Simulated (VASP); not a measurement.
# Sc3InB (Pmm2) in VASP: relaxation of the atoms with PBEsol

Aim: the relaxation of the atoms of Sc3InB with PBEsol.

Everything below comes from runs of VASP 6.6.1. Logs are shortened: lines on timing, memory, paths and dates and some standing lists are left out, and cuts for length are marked.

## Step 1: The cell of the first run

The structure is orthorhombic, space group Pmm2 (No. 25). The conventional cell has a = 4.560 Å, b = 4.560 Å, c = 4.560 Å, α = 90.00°, β = 90.00°, γ = 90.00°. Within 3.0 Å of Sc (site symmetry mm2) lie 2 B at 2.28 Å. Sc (site symmetry mm2) has 2 B at 2.28 Å within 3.0 Å. Within 3.0 Å of Sc (site symmetry mm2) lie 2 B at 2.28 Å. In (site symmetry mm2) has 12 Sc at 3.20 to 3.25 Å and 8 B at 3.95 Å within 4.2 Å. B (site symmetry mm2) has 6 Sc at 2.28 Å within 3.0 Å.

## Step 2: Relaxation of the atoms, PBEsol

The input, INCAR:

```
SYSTEM = Sc3InB
ALGO = Normal
EDIFF = 1E-6
EDIFFG = -0.05
ENCUT = 520
GGA = PS
IBRION = 2
ISIF = 2
ISMEAR = -1
LASPH = .True.
LCHARG = .False.
LREAL = .False.
LWAVE = .False.
NELM = 100
NSW = 80
PREC = Accurate
SIGMA = 0.1
```

The input, KPOINTS:

```
k-points
0
Gamma
  4 4 4
  0 0 0
```

The input, POSCAR:

```
Sc3InB
1.0
    4.5600000000      0.0000000000      0.0000000000
    0.0000000000      4.5600000000      0.0000000000
    0.0000000000      0.0000000000      4.5600000000
Sc In B
3 1 1
Direct
    0.0000000000      0.5000000000      0.5065790000
    0.5000000000      0.0000000000      0.5000000000
    0.5000000000      0.5000000000      0.0000000000
    0.0000000000      0.0000000000      0.0000000000
    0.5000000000      0.5000000000      0.5000000000
```

Potentials or basis: VASP PAW PBE potentials, release 64 (Sc_sv, In_d, B).

Command:

```console
cat potpaw_PBE.64/Sc_sv/POTCAR potpaw_PBE.64/In_d/POTCAR potpaw_PBE.64/B/POTCAR > POTCAR
mpirun -np 1 vasp_std > vasp.out
```

OUTCAR:

```text
SYSTEM = Sc3InB
   EDIFF = 1E-6
   EDIFFG = -0.05
   ENCUT = 520
   GGA = PS
   IBRION = 2
   ISIF = 2
   ISMEAR = -1
   LASPH = .True.
   LREAL = .False.
   NELM = 100
   NSW = 80
   PREC = Accurate

 ion  position               nearest neighbor table
   1  0.000  0.500  0.507-   5 2.28   5 2.28   3 3.20   4 3.20   3 3.20   4 3.20   2 3.22   2 3.22
                             2 3.22   2 3.22   4 3.25   4 3.25   3 3.25   3 3.25
   2  0.500  0.000  0.500-   5 2.28   5 2.28   3 3.22   3 3.22   4 3.22   3 3.22   4 3.22   3 3.22
                             4 3.22   4 3.22   1 3.22   1 3.22   1 3.22   1 3.22
   3  0.500  0.500  0.000-   5 2.28   5 2.28   1 3.20   1 3.20   2 3.22   4 3.22   2 3.22   4 3.22
                             2 3.22   2 3.22   4 3.22   4 3.22   1 3.25   1 3.25
   4  0.000  0.000  0.000-   1 3.20   1 3.20   3 3.22   2 3.22   2 3.22   3 3.22   2 3.22   3 3.22
                             2 3.22   3 3.22   1 3.25   1 3.25
   5  0.500  0.500  0.500-   2 2.28   3 2.28   3 2.28   2 2.28   1 2.28   1 2.28

  LATTYP: Found a simple cubic cell.
 ALAT       =     4.5600000000

  Lattice vectors:

 A1 = (   4.5600000000,   0.0000000000,   0.0000000000)
 A2 = (   0.0000000000,   4.5600000000,   0.0000000000)
 A3 = (   0.0000000000,   0.0000000000,   4.5600000000)

Analysis of symmetry for initial positions (statically):
=====================================================================
 Subroutine PRICEL returns:
 Original cell was already a primitive cell.

 Routine SETGRP: Setting up the symmetry group for a
 simple cubic supercell.

 Subroutine GETGRP returns: Found  4 space group operations
 (whereof  4 operations were pure point group operations)
 out of a pool of 48 trial point group operations.

The static configuration has the point symmetry C_2v.

Analysis of symmetry for dynamics (positions and initial velocities):
=====================================================================
 Subroutine PRICEL returns:
 Original cell was already a primitive cell.

 Routine SETGRP: Setting up the symmetry group for a
 simple cubic supercell.

 Subroutine GETGRP returns: Found  4 space group operations
 (whereof  4 operations were pure point group operations)
 out of a pool of 48 trial point group operations.

The dynamic configuration has the point symmetry C_2v.

 Subroutine INISYM returns: Found  4 space group operations
 (whereof  4 operations are pure point group operations),
 and found     1 'primitive' translations

----------------------------------------------------------------------------------------

                                     Primitive cell

  volume of cell :      94.8188

  direct lattice vectors                    reciprocal lattice vectors
     4.560000000  0.000000000  0.000000000     0.219298246  0.000000000  0.000000000
     0.000000000  4.560000000  0.000000000     0.000000000  0.219298246  0.000000000
     0.000000000  0.000000000  4.560000000     0.000000000  0.000000000  0.219298246

  length of vectors
     4.560000000  4.560000000  4.560000000     0.219298246  0.219298246  0.219298246

  position of ions in fractional coordinates (direct lattice)
     0.000000000  0.500000000  0.506579000
     0.500000000  0.000000000  0.500000000
     0.500000000  0.500000000  0.000000000
     0.000000000  0.000000000  0.000000000
     0.500000000  0.500000000  0.500000000

  ion indices of the primitive-cell ions
   primitive index   ion index
                 1           1
                 2           2
                 3           3
                 4           4
                 5           5

----------------------------------------------------------------------------------------

 KPOINTS: k-points

Automatic generation of k-mesh.
 Grid dimensions read from file:
 generate k-points for:    4    4    4

 Generating k-lattice:

  Cartesian coordinates                     Fractional coordinates (reciprocal lattice)
     0.054824561  0.000000000  0.000000000     0.250000000  0.000000000  0.000000000
     0.000000000  0.054824561  0.000000000     0.000000000  0.250000000  0.000000000
     0.000000000  0.000000000  0.054824561     0.000000000  0.000000000  0.250000000

  Length of vectors
     0.054824561  0.054824561  0.054824561

  Shift w.r.t. Gamma in fractional coordinates (k-lattice)
     0.000000000  0.000000000  0.000000000

 Subroutine IBZKPT returns following result:
 ===========================================

 Found     27 irreducible k-points:

 Following reciprocal coordinates:
            Coordinates               Weight
  0.000000  0.000000  0.000000      1.000000
  0.250000  0.000000  0.000000      2.000000
  0.000000  0.250000  0.000000      2.000000
  0.000000  0.000000  0.250000      2.000000
  0.500000  0.000000  0.000000      1.000000
  0.000000  0.500000  0.000000      1.000000
[... 16 lines left out ...]
  0.250000  0.250000  0.500000      4.000000
  0.500000  0.500000  0.250000      2.000000
 [... further k-points ...]
   k-points           NKPTS =     27   k-points in BZ     NKDIM =     27   number of bands    NBANDS=     29
   number of dos      NEDOS =    301   number of ions     NIONS =      5
   total plane-waves  NPLWV =  46656
   dimension x,y,z NGX =    36 NGY =   36 NGZ =   36
   dimension x,y,z NGXF=    72 NGYF=   72 NGZF=   72
   ions per type =               3   1   1
   NGX,Y,Z   is equivalent  to a cutoff of  13.12, 13.12, 13.12 a.u.
   NGXF,Y,Z  is equivalent  to a cutoff of  26.25, 26.25, 26.25 a.u.
 SYSTEM =  Sc3InB
   PREC   = accura    normal or accurate (medium, high low for compatibility)
   ISTART =      0    job   : 0-new  1-cont  2-samecut
   ICHARG =      2    charge: 1-file 2-atom 10-const
   ISPIN  =      1    spin polarized calculation?
   LNONCOLLINEAR =      F non collinear calculations
   LSORBIT =      F    spin-orbit coupling
   LASPH  =      T    aspherical Exc in radial PAW
   ENCUT  =  520.0 eV  38.22 Ry    6.18 a.u.   8.48  8.48  8.48*2*pi/ulx,y,z
   NELM   =    100;   NELMIN=  2; NELMDL= -5     # of ELM steps
   EDIFF  = 0.1E-05   stopping-criterion for ELM
   LREAL  =      F    real-space projection
   EDIFFG = -.5E-01   stopping-criterion for IOM
   NSW    =     80    number of steps for IOM
   IBRION =      2    ionic relax: 0-MD 1-quasi-New 2-CG
   NFREE  =      1    steps in history (QN), initial steepest desc. (CG)
   ISIF   =      2    stress and relaxation
   ISYM   =      2    0-nonsym 1-usesym 2-fastsym
   POTIM  = 0.5000    time-step for ionic-motion
   TEBEG  =    0.0;   TEEND  =   0.0 temperature during run
   PSTRESS=    0.0 pullay stress
   NELECT =      49.0000    total number of electrons
   NUPDOWN=      -1.0000    fix difference up-down
   EMIN   =  10.00;   EMAX   =-10.00  energy-range for DOS
   EFERMI =   0.00;   METHOD = LEGACY
   ISMEAR =    -1;   SIGMA  =   0.10  broadening in eV -4-tet -1-fermi 0-gaus
   EFERMI_NEDOS =   21; number of points for ismear=-14 and -15
   IALGO  =     38    algorithm
   IMIX   =      4    mixing-type and parameters
     AMIX     =   0.40;   BMIX     =  1.00
     AMIX_MAG =   1.60;   BMIX_MAG =  1.00
  volume/ion in A,a.u.               =      18.96       127.97
  Fermi-wavevector in a.u.,A,eV,Ry     =   1.313738  2.482604 23.482389  1.725907
  Thomas-Fermi vector in A             =   2.444040
   LORBIT       =      0    0 simple, 1 ext, 2 COOP (PROOUT), +10 PAW based schemes
   GGA     = PS    functional components
   LHFCALC =     F    Hartree Fock is set to
   AEXX    =    0.0000 exact exchange contribution
   IVDW    =     0    specifies the selected vdW correction
   LEPSILON=     F    determine dielectric tensor
   LRPA    =     F    only Hartree local field effects (RPA)
 conjugate gradient relaxation of ions
 non-spin polarized calculation
  energy-cutoff  :      520.00
  volume of cell :       94.82
 maximum number of plane-waves:      2562
 NGX is ok and might be reduce to    36
   NGX = 17   NGY = 17   NGZ = 17

--------------------------------------- Ionic step        1  -------------------------------------------

 number of electron      49.0000016 magnetization

 Free energy of the ion-electron system (eV)
  ---------------------------------------------------
  ext. energy  EPLUGINS =         0.00000000
  ---------------------------------------------------
  free energy    TOTEN  =       -31.87581903 eV

  energy without entropy =      -31.72086076  energy(sigma->0) =      -31.79833989

------------------------ aborting loop because EDIFF is reached ----------------------------------------

  FORCE on cell =-STRESS in cart. coord.  units (eV):
  Direction    XX          YY          ZZ          XY          YZ          ZX
  --------------------------------------------------------------------------------------
  -------------------------------------------------------------------------------------
  Total        2.7689473      2.7766959      2.7704107      0.0000000      0.0000000      0.0000000
  in kB       46.7875975     46.9185280     46.8123246      0.0000000      0.0000000      0.0000000
  external PRESSURE =      46.8394834 kB  Pullay stress =       0.0000000 kB

 VOLUME and BASIS-vectors are now :
 -----------------------------------------------------------------------------
  energy-cutoff  :      520.00
  volume of cell :       94.82
      direct lattice vectors                 reciprocal lattice vectors
     4.560000000  0.000000000  0.000000000     0.219298246  0.000000000  0.000000000
     0.000000000  4.560000000  0.000000000     0.000000000  0.219298246  0.000000000
     0.000000000  0.000000000  4.560000000     0.000000000  0.000000000  0.219298246
[... 79 lines left out ...]
 POSITION                                       TOTAL-FORCE (eV/Angst)
 -----------------------------------------------------------------------------------
      0.00000      2.28000      2.29790         0.000000      0.000000     -0.031288
      2.28000      0.00000      2.27696         0.000000      0.000000      0.024080
      2.28000      2.28000      0.00846         0.000000      0.000000     -0.050459
      0.00000      0.00000      0.00506         0.000000      0.000000      0.010010
      2.28000      2.28000      2.28162         0.000000      0.000000      0.047657
 -----------------------------------------------------------------------------------
    total drift:                                0.000000     -0.000000     -0.001283

  FREE ENERGIE OF THE ION-ELECTRON SYSTEM (eV)
  ---------------------------------------------------
  free  energy   TOTEN  =       -31.8769595844 eV

  energy  without entropy=      -31.7218475850  energy(sigma->0) =      -31.79940358

--------------------------------------- Ionic step        4  -------------------------------------------

 number of electron      49.0000017 magnetization

 Free energy of the ion-electron system (eV)
  ---------------------------------------------------
  ext. energy  EPLUGINS =         0.00000000
  ---------------------------------------------------
  free energy    TOTEN  =       -31.87724247 eV

  energy without entropy =      -31.72207042  energy(sigma->0) =      -31.79965645

 E-fermi :   4.9223     XC(G=0): -10.7347

 val. band max:        4.8931830062   @ k =   0.0000   0.0000   0.0000
 cond. band min:       4.9715240743   @ k =   0.2500   0.0000   0.0000
 fundamental gap:      0.0783410681
 Fermi energy:         4.9223020370

 k-point     1 :       0.0000    0.0000    0.0000
  band No.  band energies     occupation
      1     -43.6036      2.00000
      2     -43.5277      2.00000
      3     -43.5276      2.00000
      4     -22.4940      2.00000
      5     -22.4940      2.00000
      6     -22.4940      2.00000
[... 757 lines left out ...]
     28       7.0293      0.00000
     29       7.0326      0.00000

 [... further k-points ...]

------------------------ aborting loop because EDIFF is reached ----------------------------------------

  FORCE on cell =-STRESS in cart. coord.  units (eV):
  Direction    XX          YY          ZZ          XY          YZ          ZX
  --------------------------------------------------------------------------------------
  -------------------------------------------------------------------------------------
  Total        2.7776182      2.7781226      2.7779991      0.0000000      0.0000000      0.0000000
  in kB       46.9341124     46.9426349     46.9405484      0.0000000      0.0000000      0.0000000
  external PRESSURE =      46.9390986 kB  Pullay stress =       0.0000000 kB

 VOLUME and BASIS-vectors are now :
 -----------------------------------------------------------------------------
  energy-cutoff  :      520.00
  volume of cell :       94.82
      direct lattice vectors                 reciprocal lattice vectors
     4.560000000  0.000000000  0.000000000     0.219298246  0.000000000  0.000000000
     0.000000000  4.560000000  0.000000000     0.000000000  0.219298246  0.000000000
     0.000000000  0.000000000  4.560000000     0.000000000  0.000000000  0.219298246

 POSITION                                       TOTAL-FORCE (eV/Angst)
 -----------------------------------------------------------------------------------
      0.00000      2.28000      2.29389         0.000000      0.000000     -0.018264
      2.28000      0.00000      2.27791         0.000000      0.000000      0.023822
      2.28000      2.28000      0.00684         0.000000      0.000000     -0.017358
      0.00000      0.00000      0.00655         0.000000      0.000000     -0.001564
      2.28000      2.28000      2.28481         0.000000      0.000000      0.013364
 -----------------------------------------------------------------------------------
    total drift:                                0.000000      0.000000     -0.000571

  FREE ENERGIE OF THE ION-ELECTRON SYSTEM (eV)
  ---------------------------------------------------
  free  energy   TOTEN  =       -31.8772424696 eV

  energy  without entropy=      -31.7220704239  energy(sigma->0) =      -31.79965645

 reached required accuracy - stopping structural energy minimisation
```

It took 2.6 min on 1 thread of Intel Xeon 8259CL, shared host; peak memory 0.25 GiB.

Results:

```
Free energy                  : -31.8772 eV
Energy gained by relaxing    : 0.3 meV/atom
Ionic steps                  : 4
Pressure after relaxing      : 4.7 GPa
Largest force after relaxing : 0.024 eV/Å
Band gap on the k mesh       : zero (an odd number of electrons rules out a gap without spin polarisation)
```

Forces on the atoms (eV/Å):
```
Sc   0.000  0.000 -0.018
Sc   0.000  0.000  0.024
Sc   0.000  0.000 -0.017
In   0.000  0.000 -0.002
B    0.000  0.000  0.013
```

The path:
| step | energy change (eV) | largest force (eV/Å) | pressure (GPa) |
| --- | --- | --- | --- |
| 1 | 0.0000 | 0.1073 | 4.68 |
| 2 | -0.0008 | 0.0746 | 4.69 |
| 3 | -0.0011 | 0.0505 | 4.69 |
| 4 | -0.0014 | 0.0238 | 4.69 |

Final structure:
```
Sc In B
1.0
     4.56000    0.00000    0.00000
     0.00000    4.56000    0.00000
     0.00000    0.00000    4.56000
Sc In B
3 1 1
Direct
  0.00000 0.50000 0.50305
  0.50000 0.00000 0.49954
  0.50000 0.50000 0.00150
  0.00000 0.00000 0.00144
  0.50000 0.50000 0.50105
```

Levels at points of the mesh, in eV from the Fermi level:
| k point | band 22 | band 23 | band 24 | band 25 | band 26 | band 27 | band 28 | band 29 |
| --- | --- | --- | --- | --- | --- | --- | --- | --- |
| (0.00, 0.00, 0.00) | -0.07 | -0.03 | -0.03 | 0.31 | 0.31 | 0.31 | 2.99 | 2.99 |
| (0.50, 0.00, 0.00) | -0.29 | -0.29 | -0.22 | -0.22 | 0.63 | 1.06 | 2.04 | 2.42 |
| (0.00, 0.50, 0.00) | -0.29 | -0.29 | -0.22 | -0.22 | 0.63 | 1.06 | 2.04 | 2.42 |
| (0.00, 0.00, 0.50) | -0.29 | -0.29 | -0.22 | -0.22 | 0.63 | 1.06 | 2.04 | 2.42 |
| (0.50, 0.50, 0.00) | -0.91 | -0.52 | -0.52 | -0.25 | 1.68 | 1.68 | 2.00 | 2.00 |
| (0.00, 0.50, 0.50) | -0.91 | -0.52 | -0.52 | -0.25 | 1.68 | 1.68 | 2.00 | 2.00 |
| (0.50, 0.00, 0.50) | -0.91 | -0.52 | -0.52 | -0.25 | 1.68 | 1.68 | 2.00 | 2.00 |
| (0.50, 0.50, 0.50) | -2.67 | -0.72 | -0.72 | -0.72 | 1.95 | 1.95 | 1.95 | 2.01 |

Caveat: the PAW data sets were made with another functional, which shifts forces and pressure a little; spin-orbit coupling is left out, which moves the levels of the heavy elements; the relaxation stopped at a loose force limit of 0.05 eV/Å, so its end isn't a converged minimum.

The gap in the log of VASP goes by the Fermi energy; the results here count the filled bands.